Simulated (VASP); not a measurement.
# ZrO2: what each functional gives for the gap, part 2 of 3

How does the band gap of ZrO2 depend on the functional? The starting structure is a measured crystal structure from the Crystallography Open Database. Cell and atoms stay as given. Meshes and data sets differ where the inputs say so.

VASP 6.6.1.

Results so far: LDA 3.887 eV; PBE 4.005 eV; r2SCAN 4.541 eV.

## Step 5: Bands with TB-mBJ

Level of this step: TB-mBJ; plane waves and PAW (Zr_sv, O) (VASP).

TB-mBJ is a local potential fitted to gaps: it costs far less than a hybrid but gives no energy. Its energies, forces and stress mean nothing.

File INCAR:

```
SYSTEM = ZrO2
PREC = Accurate
ENCUT = 460
EDIFF = 1E-06
NELM = 150
ISMEAR = 0
SIGMA = 0.03
LREAL = .FALSE.
ALGO = Normal
METAGGA = MBJ
LASPH = .TRUE.
NBANDS = 40
LORBIT = 11
LWAVE = .FALSE.
LCHARG = .FALSE.
KPAR = 4
```

File POSCAR:

```
ZrO2
1.0
    3.5961000000      0.0000000000      0.0000000000
    0.0000000000      3.5961000000      0.0000000000
    0.0000000000      0.0000000000      5.1770000000
Zr O
2 4
Direct
    0.5000000000      0.5000000000      0.5000000000
    0.0000000000      0.0000000000      0.0000000000
    0.5000000000      0.0000000000      0.7970000000
    0.5000000000      0.0000000000      0.2970000000
    0.0000000000      0.5000000000      0.7030000000
    0.0000000000      0.5000000000      0.2030000000
```

File KPOINTS:

```
Automatic mesh
0
Gamma
6 6 4
0 0 0
```

File KPOINTS_OPT:

```
Line mode
8
Line-mode
Reciprocal
  0.00000000   0.00000000   0.00000000 GAMMA
  0.00000000   0.50000000   0.00000000 X

  0.00000000   0.50000000   0.00000000 X
  0.50000000   0.50000000   0.00000000 M

  0.50000000   0.50000000   0.00000000 M
  0.00000000   0.00000000   0.00000000 GAMMA

  0.00000000   0.00000000   0.00000000 GAMMA
  0.00000000   0.00000000   0.50000000 Z

  0.00000000   0.00000000   0.50000000 Z
  0.00000000   0.50000000   0.50000000 R

  0.00000000   0.50000000   0.50000000 R
  0.50000000   0.50000000   0.50000000 A

  0.50000000   0.50000000   0.50000000 A
  0.00000000   0.00000000   0.50000000 Z

  0.00000000   0.50000000   0.00000000 X
  0.00000000   0.50000000   0.50000000 R

  0.50000000   0.50000000   0.00000000 M
  0.50000000   0.50000000   0.50000000 A
```

PAW data sets: Zr_sv and O (PBE family, release 64).

Command:

```bash
$ mpirun -np 4 vasp_std
```

The log of the run:

```text
[banner, memory and clock lines left out]
running    4 mpi-ranks, on    1 nodes
[...]
[... a notice as in an earlier step ...]

 LDA part: xc-table for (None), standard interpolation
 POSCAR, INCAR and KPOINTS ok, starting setup
[...]
entering main loop
       N       E                     dE             d eps       ncg     rms          rms(c)
DAV:   1     0.784124965535E+03    0.78412E+03   -0.24740E+04  2400   0.112E+03
DAV:   2     0.371507099942E+03   -0.41262E+03   -0.38925E+03  2760   0.339E+02
DAV:   3     0.344480372147E+03   -0.27027E+02   -0.26589E+02  3736   0.760E+01
DAV:   4     0.343056066836E+03   -0.14243E+01   -0.14157E+01  3312   0.137E+01
[...]
DAV:  67     0.353978325739E+03   -0.33877E-05   -0.47204E-12  1248   0.178E-05    0.743E-06
DAV:  68     0.353978327608E+03    0.18687E-05   -0.95471E-12  1248   0.120E-05    0.146E-06
DAV:  69     0.353978326683E+03   -0.92524E-06   -0.88179E-12  1248   0.747E-06
   1 F= 0.35397833E+03 E0= 0.35397833E+03  d E =-.316370E-19
 Start KPOINTS_OPT (optional k-point list driver)
k-point batch [1-30\72]
       N       E                     dE             ncg
DAV:   1     0.257223251167E+04   -0.23295E+05     2400
DAV:   2    -0.992371113253E+04   -0.12496E+05     2776
DAV:   3    -0.106203091929E+05   -0.69660E+03     3560
DAV:   4    -0.106515051037E+05   -0.31196E+02     3416
DAV:   5    -0.106522739435E+05   -0.76884E+00     3088
DAV:   6    -0.106522781878E+05   -0.42443E-02     3072
DAV:   7    -0.106522782486E+05   -0.60796E-04     2984
DAV:   8    -0.106522782492E+05   -0.63035E-06     1936
[...]
k-point batch [61-72\72]
       N       E                     dE             ncg
DAV:   1     0.263552603530E+05   -0.18727E+05      960
DAV:   2     0.213259447212E+05   -0.50293E+04     1136
DAV:   3     0.210430595856E+05   -0.28289E+03     1456
DAV:   4     0.210312722950E+05   -0.11787E+02     1360
DAV:   5     0.210309775045E+05   -0.29479E+00     1224
DAV:   6     0.210309760667E+05   -0.14379E-02     1152
DAV:   7     0.210309760322E+05   -0.34466E-04     1224
DAV:   8     0.210309760315E+05   -0.73256E-06      816
```

Run time: 76 s. Hardware: 4 MPI ranks of AMD EPYC 9R45, shared host; peak memory 0.89 GiB.

OUTCAR, selected parts (step 5):

```text
  Total      -50.9141759    -50.9141759    -48.7705833      0.0000000      0.0000000      0.0000000
  in kB    -1218.4497307  -1218.4497307  -1167.1504632      0.0000000      0.0000000      0.0000000
  external PRESSURE =   -1201.3499749 kB  Pullay stress =       0.0000000 kB

 POSITION                                       TOTAL-FORCE (eV/Angst)
 -----------------------------------------------------------------------------------
      1.79805      1.79805      2.58850        -0.000000      0.000000      0.000000
      0.00000      0.00000      0.00000        -0.000000     -0.000000      0.000000
      1.79805      0.00000      4.12607        -0.000000     -0.000000     -0.505742
      1.79805      0.00000      1.53757         0.000000     -0.000000     -0.505742
      0.00000      1.79805      3.63943         0.000000     -0.000000      0.505742
      0.00000      1.79805      1.05093        -0.000000      0.000000      0.505742
 -----------------------------------------------------------------------------------
    total drift:                                0.000000      0.000000      0.000000

  FREE ENERGIE OF THE ION-ELECTRON SYSTEM (eV)
  ---------------------------------------------------
  free  energy   TOTEN  =       353.9783266829 eV

  energy  without entropy=      353.9783266829  energy(sigma->0) =      353.97832668

[... 2 parts as in an earlier step ...]

[... 1 further part left out ...]
[key lines of the parts left out:]
E-fermi :   7.1115
```

TB-mBJ gives a least gap of 5.000 eV, and a least direct gap of 5.066 eV. The least gap is +1.112 eV from that of LDA.

## Step 6: Bands with LDA + spin-orbit coupling

Spin-orbit coupling is switched on in this step.

File INCAR:

```
SYSTEM = ZrO2
PREC = Accurate
ENCUT = 460
EDIFF = 1E-06
NELM = 100
ISMEAR = 0
SIGMA = 0.03
LREAL = .FALSE.
ALGO = Normal
GGA = CA
LNONCOLLINEAR = .TRUE.
MAGMOM = 0 0 0 0 0 0 0 0 0 0 0 0 0 0 0 0 0 0
NBANDS = 60
GGA_COMPAT = .FALSE.
LASPH = .TRUE.
LSORBIT = .TRUE.
LMAXMIX = 4
LORBIT = 11
LWAVE = .FALSE.
LCHARG = .FALSE.
KPAR = 4
```

POSCAR is that of step 5.

KPOINTS is that of step 5.

KPOINTS_OPT is that of step 5.

PAW data sets: Zr_sv and O (LDA family, release 64).

Command:

```bash
$ mpirun -np 4 vasp_ncl
```

The log of the run:

```text
[... set-up lines as in an earlier step ...]
 entering main loop
       N       E                     dE             d eps       ncg     rms          rms(c)
DAV:   1     0.428150996340E+03    0.42815E+03   -0.25473E+04  3600   0.150E+03
DAV:   2    -0.387366569938E+02   -0.46689E+03   -0.44942E+03  4336   0.438E+02
DAV:   3    -0.726439032195E+02   -0.33907E+02   -0.33717E+02  4876   0.112E+02
DAV:   4    -0.748223290843E+02   -0.21784E+01   -0.21763E+01  5432   0.227E+01
[...]
DAV:  12    -0.629370427099E+02    0.31647E-05   -0.59566E-04  4156   0.168E-01    0.665E-02
DAV:  13    -0.629370109093E+02    0.31801E-04   -0.16203E-04  4052   0.814E-02    0.122E-02
DAV:  14    -0.629370114447E+02   -0.53536E-06   -0.74755E-06  4604   0.165E-02
   1 F= -.62937011E+02 E0= -.62937011E+02  d E =-.139596E-18  mag=     0.0000     0.0000    -0.0000
 Start KPOINTS_OPT (optional k-point list driver)
k-point batch [1-30\72]
       N       E                     dE             ncg
DAV:   1     0.310250223466E+04   -0.20322E+05     3600
DAV:   2    -0.100650076486E+05   -0.13168E+05     4072
DAV:   3    -0.112440245225E+05   -0.11790E+04     5328
DAV:   4    -0.113132540326E+05   -0.69230E+02     5184
DAV:   5    -0.113169891233E+05   -0.37351E+01     5044
DAV:   6    -0.113170366391E+05   -0.47516E-01     5128
DAV:   7    -0.113170379479E+05   -0.13088E-02     4968
DAV:   8    -0.113170379785E+05   -0.30608E-04     4328
DAV:   9    -0.113170379794E+05   -0.87605E-06     2876
[...]
k-point batch [61-72\72]
       N       E                     dE             ncg
DAV:   1     0.251277002991E+05   -0.18472E+05     1440
DAV:   2     0.199027946400E+05   -0.52249E+04     1632
DAV:   3     0.194116526171E+05   -0.49114E+03     2116
DAV:   4     0.193849117684E+05   -0.26741E+02     2112
DAV:   5     0.193834443920E+05   -0.14674E+01     2012
DAV:   6     0.193834220169E+05   -0.22375E-01     2100
DAV:   7     0.193834214276E+05   -0.58930E-03     1996
DAV:   8     0.193834214118E+05   -0.15835E-04     1692
DAV:   9     0.193834214114E+05   -0.42129E-06     1148
```

The job ended after 73 s (4 MPI ranks; peak memory 1.6 GiB).

From OUTCAR (step 6):

```text
  Total       -3.2144542     -3.2144542     -2.8762946      0.0000000      0.0000000      0.0000000
  in kB      -76.9265283    -76.9265283    -68.8338822      0.0000000      0.0000000      0.0000000
  external PRESSURE =     -74.2289796 kB  Pullay stress =       0.0000000 kB

 POSITION                                       TOTAL-FORCE (eV/Angst)
 -----------------------------------------------------------------------------------
      1.79805      1.79805      2.58850         0.000000     -0.000000      0.000000
      0.00000      0.00000      0.00000         0.000000      0.000000      0.000000
      1.79805      0.00000      4.12607         0.000000      0.000000      0.051140
      1.79805      0.00000      1.53757         0.000000      0.000000      0.051140
      0.00000      1.79805      3.63943         0.000000      0.000000     -0.051140
      0.00000      1.79805      1.05093        -0.000000      0.000000     -0.051140
 -----------------------------------------------------------------------------------
    total drift:                                0.000000      0.000000      0.000000

  FREE ENERGIE OF THE ION-ELECTRON SYSTEM (eV)
  ---------------------------------------------------
  free  energy   TOTEN  =       -62.9370114447 eV

  energy  without entropy=      -62.9370114447  energy(sigma->0) =      -62.93701144

 magnetization (x)
# of ion       s       p       d       tot
------------------------------------------
    1       -0.000   0.000   0.000  -0.000
    2        0.000   0.000   0.000   0.000
    3        0.000   0.000   0.000   0.000
    4        0.000   0.000   0.000   0.000
    5        0.000   0.000   0.000   0.000
    6        0.000   0.000   0.000   0.000
--------------------------------------------------
tot         -0.000   0.000   0.000  -0.000

 magnetization (y)
# of ion       s       p       d       tot
------------------------------------------
    1        0.000   0.000   0.000   0.000
    2        0.000   0.000   0.000   0.000
    3        0.000  -0.000   0.000  -0.000
    4       -0.000  -0.000   0.000  -0.000
    5        0.000  -0.000   0.000  -0.000
    6       -0.000  -0.000   0.000  -0.000
--------------------------------------------------
tot          0.000  -0.000   0.000  -0.000

 magnetization (z)
# of ion       s       p       d       tot
------------------------------------------
    1        0.000   0.000  -0.000  -0.000
    2        0.000   0.000   0.000   0.000
    3       -0.000  -0.000   0.000  -0.000
    4       -0.000  -0.000   0.000  -0.000
    5       -0.000  -0.000   0.000  -0.000
    6       -0.000  -0.000   0.000  -0.000
--------------------------------------------------
tot         -0.000  -0.000  -0.000  -0.000

[... 1 part as in an earlier step ...]

[... 2 further parts left out ...]
[key lines of the parts left out:]
E-fermi :   6.3504
```

LDA + spin-orbit coupling gives a least gap of 3.883 eV, and a least direct gap of 3.990 eV. The least gap is -0.004 eV from that of LDA.

## Step 7: Bands with r2SCAN + spin-orbit coupling

INCAR: that of step 6 with these lines changed.

```diff
@@ -9,3 +9,4 @@
 ALGO = Normal
-GGA = CA
+METAGGA = R2SCAN
+LASPH = .TRUE.
 LNONCOLLINEAR = .TRUE.
@@ -14,3 +15,2 @@
 GGA_COMPAT = .FALSE.
-LASPH = .TRUE.
 LSORBIT = .TRUE.
```

POSCAR is that of step 6.

KPOINTS is that of step 6.

KPOINTS_OPT is that of step 6.

Potentials, in the order of the species: Zr_sv and O (PBE family, release 64).

Command:

```bash
$ mpirun -np 4 vasp_ncl
```

The log of the run:

```text
[... set-up lines as in an earlier step ...]
 entering main loop
       N       E                     dE             d eps       ncg     rms          rms(c)
DAV:   1     0.395665114895E+03    0.39567E+03   -0.26060E+04  3600   0.153E+03
DAV:   2    -0.841165291492E+02   -0.47978E+03   -0.46145E+03  4336   0.450E+02
DAV:   3    -0.120719876327E+03   -0.36603E+02   -0.36390E+02  5080   0.115E+02
DAV:   4    -0.123578507785E+03   -0.28586E+01   -0.28537E+01  5672   0.250E+01
[...]
DAV:  13    -0.920226507172E+02    0.66305E-04   -0.27337E-04  3856   0.908E-02    0.251E-02
DAV:  14    -0.920226515180E+02   -0.80073E-06   -0.35782E-05  4804   0.390E-02    0.613E-03
DAV:  15    -0.920226519267E+02   -0.40879E-06   -0.20684E-06  3412   0.955E-03
   1 F= -.92022652E+02 E0= -.92022652E+02  d E =-.524859E-24  mag=    -0.0000     0.0000     0.0000
 Start KPOINTS_OPT (optional k-point list driver)
k-point batch [1-30\72]
       N       E                     dE             ncg
DAV:   1     0.283563372577E+04   -0.20589E+05     3600
DAV:   2    -0.109660651206E+05   -0.13802E+05     4088
DAV:   3    -0.121746555311E+05   -0.12086E+04     5280
DAV:   4    -0.122471671586E+05   -0.72512E+02     5248
DAV:   5    -0.122511004670E+05   -0.39333E+01     4972
DAV:   6    -0.122511542982E+05   -0.53831E-01     5088
DAV:   7    -0.122511558590E+05   -0.15608E-02     4992
DAV:   8    -0.122511558936E+05   -0.34603E-04     4304
DAV:   9    -0.122511558945E+05   -0.92672E-06     2928
[...]
k-point batch [61-72\72]
       N       E                     dE             ncg
DAV:   1     0.250187190549E+05   -0.18581E+05     1440
DAV:   2     0.195484136401E+05   -0.54703E+04     1632
DAV:   3     0.190402400809E+05   -0.50817E+03     2100
DAV:   4     0.190126162943E+05   -0.27624E+02     2104
DAV:   5     0.190109837761E+05   -0.16325E+01     2008
DAV:   6     0.190109593218E+05   -0.24454E-01     2100
DAV:   7     0.190109586914E+05   -0.63033E-03     1992
DAV:   8     0.190109586745E+05   -0.16888E-04     1684
DAV:   9     0.190109586741E+05   -0.43922E-06     1144
```

Wall time 6.7 min (4 MPI ranks); peak memory 1.9 GiB.

OUTCAR, selected parts (step 7):

```text
  Total        0.3876904      0.3876904      0.7940982      0.0000000      0.0000000     -0.0000000
  in kB        9.2779919      9.2779919     19.0039173      0.0000000      0.0000000     -0.0000000
  external PRESSURE =      12.5199670 kB  Pullay stress =       0.0000000 kB

 POSITION                                       TOTAL-FORCE (eV/Angst)
 -----------------------------------------------------------------------------------
      1.79805      1.79805      2.58850         0.000000      0.000000      0.000000
      0.00000      0.00000      0.00000         0.000000     -0.000000      0.000000
      1.79805      0.00000      4.12607         0.000000      0.000000      0.043188
      1.79805      0.00000      1.53757         0.000000      0.000000      0.043188
      0.00000      1.79805      3.63943         0.000000      0.000000     -0.043188
      0.00000      1.79805      1.05093         0.000000     -0.000000     -0.043188
 -----------------------------------------------------------------------------------
    total drift:                                0.000000      0.000000      0.000000

  FREE ENERGIE OF THE ION-ELECTRON SYSTEM (eV)
  ---------------------------------------------------
  free  energy   TOTEN  =       -92.0226519267 eV

  energy  without entropy=      -92.0226519267  energy(sigma->0) =      -92.02265193

 magnetization (x)
# of ion       s       p       d       tot
------------------------------------------
    1        0.000   0.000   0.000   0.000
    2        0.000   0.000   0.000   0.000
    3        0.000   0.000   0.000   0.000
    4        0.000   0.000   0.000   0.000
    5        0.000   0.000   0.000   0.000
    6        0.000   0.000   0.000   0.000
--------------------------------------------------
tot          0.000   0.000   0.000   0.000

 magnetization (y)
# of ion       s       p       d       tot
------------------------------------------
    1        0.000   0.000   0.000   0.000
    2        0.000   0.000   0.000   0.000
    3       -0.000   0.000   0.000  -0.000
    4        0.000   0.000   0.000   0.000
    5       -0.000   0.000   0.000  -0.000
    6        0.000   0.000   0.000   0.000
--------------------------------------------------
tot         -0.000   0.000   0.000   0.000

 magnetization (z)
# of ion       s       p       d       tot
------------------------------------------
    1       -0.000  -0.000   0.000  -0.000
    2        0.000  -0.000   0.000   0.000
    3       -0.000  -0.000   0.000  -0.000
    4       -0.000  -0.000   0.000  -0.000
    5       -0.000  -0.000   0.000  -0.000
    6       -0.000   0.000   0.000  -0.000
--------------------------------------------------
tot         -0.000  -0.000   0.000  -0.000

[... 2 parts as in an earlier step ...]

[... 1 further part left out ...]
[key lines of the parts left out:]
E-fermi :   6.3299
```

r2SCAN + spin-orbit coupling gives a least gap of 4.537 eV, and a least direct gap of 4.647 eV. The least gap is -0.004 eV from that of r2SCAN.

## Step 8: Bands with TB-mBJ + spin-orbit coupling

INCAR: that of step 7 with these lines changed.

```diff
@@ -4,3 +4,3 @@
 EDIFF = 1E-06
-NELM = 100
+NELM = 150
 ISMEAR = 0
@@ -9,3 +9,3 @@
 ALGO = Normal
-METAGGA = R2SCAN
+METAGGA = MBJ
 LASPH = .TRUE.
```

POSCAR is that of step 7.

KPOINTS is that of step 7.

KPOINTS_OPT is that of step 7.

Command:

```bash
$ mpirun -np 4 vasp_ncl
```

The log of the run:

```text
[... set-up lines as in an earlier step ...]
 entering main loop
       N       E                     dE             d eps       ncg     rms          rms(c)
DAV:   1     0.845453742402E+03    0.84545E+03   -0.25565E+04  3600   0.150E+03
DAV:   2     0.384054840352E+03   -0.46140E+03   -0.44285E+03  4296   0.437E+02
DAV:   3     0.346332256554E+03   -0.37723E+02   -0.37510E+02  5172   0.113E+02
DAV:   4     0.343062454448E+03   -0.32698E+01   -0.32646E+01  5744   0.254E+01
[...]
DAV:  30     0.353844739659E+03   -0.13257E-02   -0.45976E-07  1928   0.506E-03    0.319E-03
DAV:  31     0.353844477244E+03   -0.26241E-03   -0.83739E-08  1908   0.233E-03    0.298E-03
DAV:  32     0.353844477322E+03    0.78485E-07   -0.22949E-08  1908   0.104E-03
   1 F= 0.35384448E+03 E0= 0.35384448E+03  d E =-.184765E-38  mag=     0.0000    -0.0000     0.0000
 Start KPOINTS_OPT (optional k-point list driver)
k-point batch [1-30\72]
       N       E                     dE             ncg
DAV:   1     0.432541936650E+04   -0.19099E+05     3608
DAV:   2    -0.941456778643E+04   -0.13740E+05     4072
DAV:   3    -0.105798869278E+05   -0.11653E+04     5256
DAV:   4    -0.106516692642E+05   -0.71782E+02     5504
[...]
DAV:   8    -0.106561043779E+05   -0.57176E-04     4412
DAV:   9    -0.106561043799E+05   -0.19197E-05     3352
DAV:  10    -0.106561043800E+05   -0.18222E-06     2564
[...]
k-point batch [61-72\72]
       N       E                     dE             ncg
DAV:   1     0.256126533965E+05   -0.17987E+05     1440
DAV:   2     0.201691915600E+05   -0.54435E+04     1620
DAV:   3     0.196819186206E+05   -0.48727E+03     2040
DAV:   4     0.196547539548E+05   -0.27165E+02     2184
DAV:   5     0.196528904632E+05   -0.18635E+01     2100
DAV:   6     0.196528625212E+05   -0.27942E-01     2112
DAV:   7     0.196528614548E+05   -0.10664E-02     2048
DAV:   8     0.196528614326E+05   -0.22241E-04     1864
DAV:   9     0.196528614319E+05   -0.67548E-06     1320
```

Elapsed: 3 min, on 4 MPI ranks; peak memory 1.9 GiB; 12 min of CPU time.

From OUTCAR (step 8):

```text
  Total      -50.9157445    -50.9157445    -48.7690383      0.0000000      0.0000000      0.0000000
  in kB    -1218.4872676  -1218.4872676  -1167.1134908      0.0000000      0.0000000      0.0000000
  external PRESSURE =   -1201.3626754 kB  Pullay stress =       0.0000000 kB

 POSITION                                       TOTAL-FORCE (eV/Angst)
 -----------------------------------------------------------------------------------
      1.79805      1.79805      2.58850         0.000000     -0.000000      0.000000
      0.00000      0.00000      0.00000        -0.000000      0.000000      0.000000
      1.79805      0.00000      4.12607         0.000000     -0.000000     -0.505129
      1.79805      0.00000      1.53757        -0.000000     -0.000000     -0.505129
      0.00000      1.79805      3.63943        -0.000000      0.000000      0.505129
      0.00000      1.79805      1.05093        -0.000000     -0.000000      0.505129
 -----------------------------------------------------------------------------------
    total drift:                                0.000000      0.000000      0.000000

  FREE ENERGIE OF THE ION-ELECTRON SYSTEM (eV)
  ---------------------------------------------------
  free  energy   TOTEN  =       353.8444773222 eV

  energy  without entropy=      353.8444773222  energy(sigma->0) =      353.84447732

 magnetization (y)
# of ion       s       p       d       tot
------------------------------------------
    1        0.000   0.000   0.000   0.000
    2        0.000   0.000   0.000   0.000
    3       -0.000  -0.000   0.000  -0.000
    4        0.000   0.000   0.000   0.000
    5       -0.000  -0.000   0.000  -0.000
    6        0.000  -0.000   0.000  -0.000
--------------------------------------------------
tot          0.000  -0.000   0.000  -0.000

 magnetization (z)
# of ion       s       p       d       tot
------------------------------------------
    1        0.000   0.000   0.000   0.000
    2        0.000   0.000  -0.000  -0.000
    3        0.000   0.000   0.000   0.000
    4        0.000   0.000   0.000   0.000
    5        0.000   0.000   0.000   0.000
    6       -0.000   0.000   0.000  -0.000
--------------------------------------------------
tot          0.000   0.000  -0.000  -0.000

[... 3 parts as in an earlier step ...]

[... 1 further part left out ...]
[key lines of the parts left out:]
E-fermi :   7.2006
```

TB-mBJ + spin-orbit coupling gives a least gap of 4.997 eV, and a least direct gap of 5.056 eV. The least gap is -0.002 eV from that of TB-mBJ.

(Continued in part 3 of 3.)

[Lines on the potential files, build, host, timing and source positions are cut from VASP's logs without a mark.]

[Logs are printed without paths, hosts, clocks, repeated set-up lines and the standing remarks that a program may print on its own settings, such as how far it seeks lower states.]

[Hosts, paths, dates, database ids (printed as entryN), source tags and the programs' standing remarks are cut or masked in the printed files.]
